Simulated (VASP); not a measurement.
Co2SbAs: equation of state with PBE

Crystal: Co2SbAs.

```
Sb As Co
1.0
     3.72624    0.00000    0.00000
    -1.86312    3.22702    0.00000
     0.00000    0.00000    5.12865
Sb As Co
1 1 2
Direct
  0.00000 0.00000 0.50000
  0.33333 0.66667 0.00000
  0.66667 0.33333 0.76366
  0.66667 0.33333 0.23634
```

The cell comes from a database or a generator and needn't be the stable form of this composition.

```json
{"Program": "VASP 6.6.1", "Task": "equation of state", "Functional": "PBE", "Potentials or basis": "VASP PAW PBE potentials, release 64 (Sb, As, Co)", "Cutoff": "520 eV", "k mesh": "8 × 8 × 5", "Occupations": "fermi-dirac, width 0.05 eV", "Spin": "collinear spin, ferromagnetic start", "Starting moments": "[0.0, 0.0, 2.0, 2.0] μB"}
```

```json
{"Equilibrium volume": "15.38 Å³/atom", "Bulk modulus at fixed shape and positions": "143 GPa", "Pressure derivative of the bulk modulus": "4.9"}
```

Energy against volume, from the lowest point:
```tsv
volume (Å³/atom)	energy (meV/atom)
14.493	25.76
14.801	10.51
15.109	2.18
15.418	0.00
15.726	3.28
16.034	11.39
16.343	23.80
```

All runs of the series together: 12 min on 1 thread of Intel(R) Xeon(R) Platinum 8488C (Sapphire Rapids) (shared host).

Caveat: the cell was scaled at fixed shape and fractional positions, which overstates the stiffness of a crystal with free parameters, most of all of layers and chains. The run has no spin-orbit coupling, so splittings on Sb are missing.
